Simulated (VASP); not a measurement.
# SnTe: on-the-fly training of a machine-learned force field

SnTe, Pm-3m (no. 221), 16 atoms in the cell. PBEsol, machine-learned force field (on-the-fly training); PAW potentials Te, Sn (PBE set).

Atoms in the training cell: 16; Target temperature (K): 500; Ensemble of the training: NpT, Langevin, temperature ramp.

## Input

INCAR:
```
  PREC = Normal
  ENCUT = 230
  EDIFF = 1E-6
  ISMEAR = 0
  SIGMA = 0.2
  ALGO = Normal
  LREAL = Auto
  LASPH = True
  NELM = 80
  NELMIN = 4
  LWAVE = False
  LCHARG = False
  GGA = PS
  KPAR = 4
  IBRION = 0
  NSW = 2000
  POTIM = 3
  TEBEG = 150
  TEEND = 650
  ISYM = 0
  MDALGO = 3
  LANGEVIN_GAMMA = 10 10
  ISIF = 3
  RANDOM_SEED = 528314 0 0
  LANGEVIN_GAMMA_L = 5
  PMASS = 100
  ML_LMLFF = True
  ML_MODE = train
  NWRITE = 0
  ML_MCONF = 600
  ML_MB = 1200
```

KPOINTS:
```
k-points
0
Monkhorst-Pack
  2 2 2
```

POSCAR:
```
SnTe
1.0
    7.809400000000      0.000000000000      0.000000000000
    0.000000000000      7.809400000000      0.000000000000
    0.000000000000      0.000000000000      7.809400000000
Te Sn
8 8
Direct
    0.243838721859      0.239824885428      0.248091825579
    0.253230301212      0.258728300759      0.750842879601
    0.245753983759      0.743970494363      0.255752650171
    0.262560117625      0.752095695771      0.740524275893
    0.742637601823      0.262293024476      0.251558755657
    0.736691923765      0.249356958080      0.741062878274
    0.745165148969      0.746250627526      0.244519578675
    0.754251633701      0.749515307410      0.745471370978
    0.003147267344      0.006375818683     -0.012623428469
   -0.001972470047     -0.007535129634      0.498669639986
   -0.009906666941      0.500158965304     -0.000291077991
   -0.002338241742      0.491948729697      0.496956050423
    0.491615266973     -0.010412134706      0.001727039715
    0.491476810475      0.008991441861      0.505505577810
    0.484650677191      0.502090779338     -0.008464542430
    0.500253980230      0.500335226721      0.484722797232
```

Commands:
```
cat potpaw_PBE.64/Te/POTCAR potpaw_PBE.64/Sn/POTCAR > POTCAR
# POSCAR: the crystal's sites, moved at random by about 0.06 A along each axis
mpirun -np 4 vasp_std > vasp.out
cp ML_ABN ../ML_AB.train
cp ML_FFN ../ML_FF.train
```

## Result

- MD steps with a DFT calculation: 196
- MD steps: 2000
- Force error on the training data while learning (meV/Å): 47.0
- Energy error on the training data while learning (meV/atom): 2.291
- Last threshold of the force error (eV/Å): 0.0384

Errors on the training data as learning went on:

| MD step | Energy (meV/atom) | Forces (meV/Å) | Stress (kbar) |
|---|---|---|---|
| 1 | 1.498 | 8.6 | 45.11 |
| 6 | 0.102 | 28.5 | 0.33 |
| 11 | 0.185 | 19.4 | 0.60 |
| 27 | 0.529 | 15.7 | 2.23 |
| 90 | 0.394 | 22.8 | 1.99 |
| 132 | 0.535 | 25.5 | 1.58 |
| 242 | 0.640 | 28.2 | 1.74 |
| 403 | 1.313 | 37.0 | 1.73 |
| 504 | 1.462 | 39.9 | 1.81 |
| 725 | 1.815 | 42.3 | 1.53 |
| 1088 | 2.173 | 44.8 | 1.47 |
| 1447 | 2.090 | 44.5 | 1.42 |
| 1782 | 2.069 | 44.8 | 1.41 |
| 2000 | 2.291 | 47.0 | 1.44 |

DFT calculations in each fifth of the run: 59, 43, 33, 21, 40.

ML_LOGFILE:
```
ML_LOGFILE 0.2.5

* MEMORY INFORMATION ********************

Estimated memory consumption for ML force field generation (MB):

Persistent allocations for force field  :    259.1
|
|-- CMAT for basis  :     49.7
|-- SINV for basis  :     12.5
|-- FMAT for basis  :    167.0
|-- DESC for basis  :      5.8
|-- DESC product matrix  :      6.4

Persistent allocations for ab initio data     :      1.0
|
|-- Ab initio data  :      0.9
|-- Ab initio data (new)  :      0.0

Temporary allocations for sparsification  :     86.8
|
|-- SVD matrices  :     86.7

Other temporary allocations  :     38.2
|
|-- Descriptors  :      6.4
|-- Regression  :     28.6
|-- Prediction  :      3.3

Total memory consumption  :    397.4

********************

* MACHINE LEARNING SETTINGS ********************

General settings
------------------------------------------------------------
Machine learning operation mode in strings (supertag)  :         train (I) ML_MODE
Machine learning operation mode  :             0     ML_ISTART
Machine learning force field type  :        kernel     ML_TYPE
Controls the verbosity of the output at each MD step when machine learning is used  :             1     ML_OUTPUT_MODE
[... 436 lines left out ...]

Program part                                         system clock (sec)       cpu time (sec)
---------------------------------------------------|--------------------|-------------------
Setup (file I/O, parameters,...)                   |              0.194 |              0.193
Descriptor and design matrix                       |             16.155 |             15.374
Sparsification of configurations                   |              4.543 |              4.339
Regression                                         |              6.568 |              6.260
Prediction                                         |             31.934 |             30.261
---------------------------------------------------|--------------------|-------------------
TOTAL                                              |             59.395 |             56.427

********************
```

Limits: These errors are on the data that the field was fitted to, not on fresh structures; the cell changed its shape by 19 % in training, so part of the data may belong to another structure.

VASP 6.6.1 took 971 s on 4 cores (Intel Xeon 6975P-C (Granite Rapids)), a shared host.
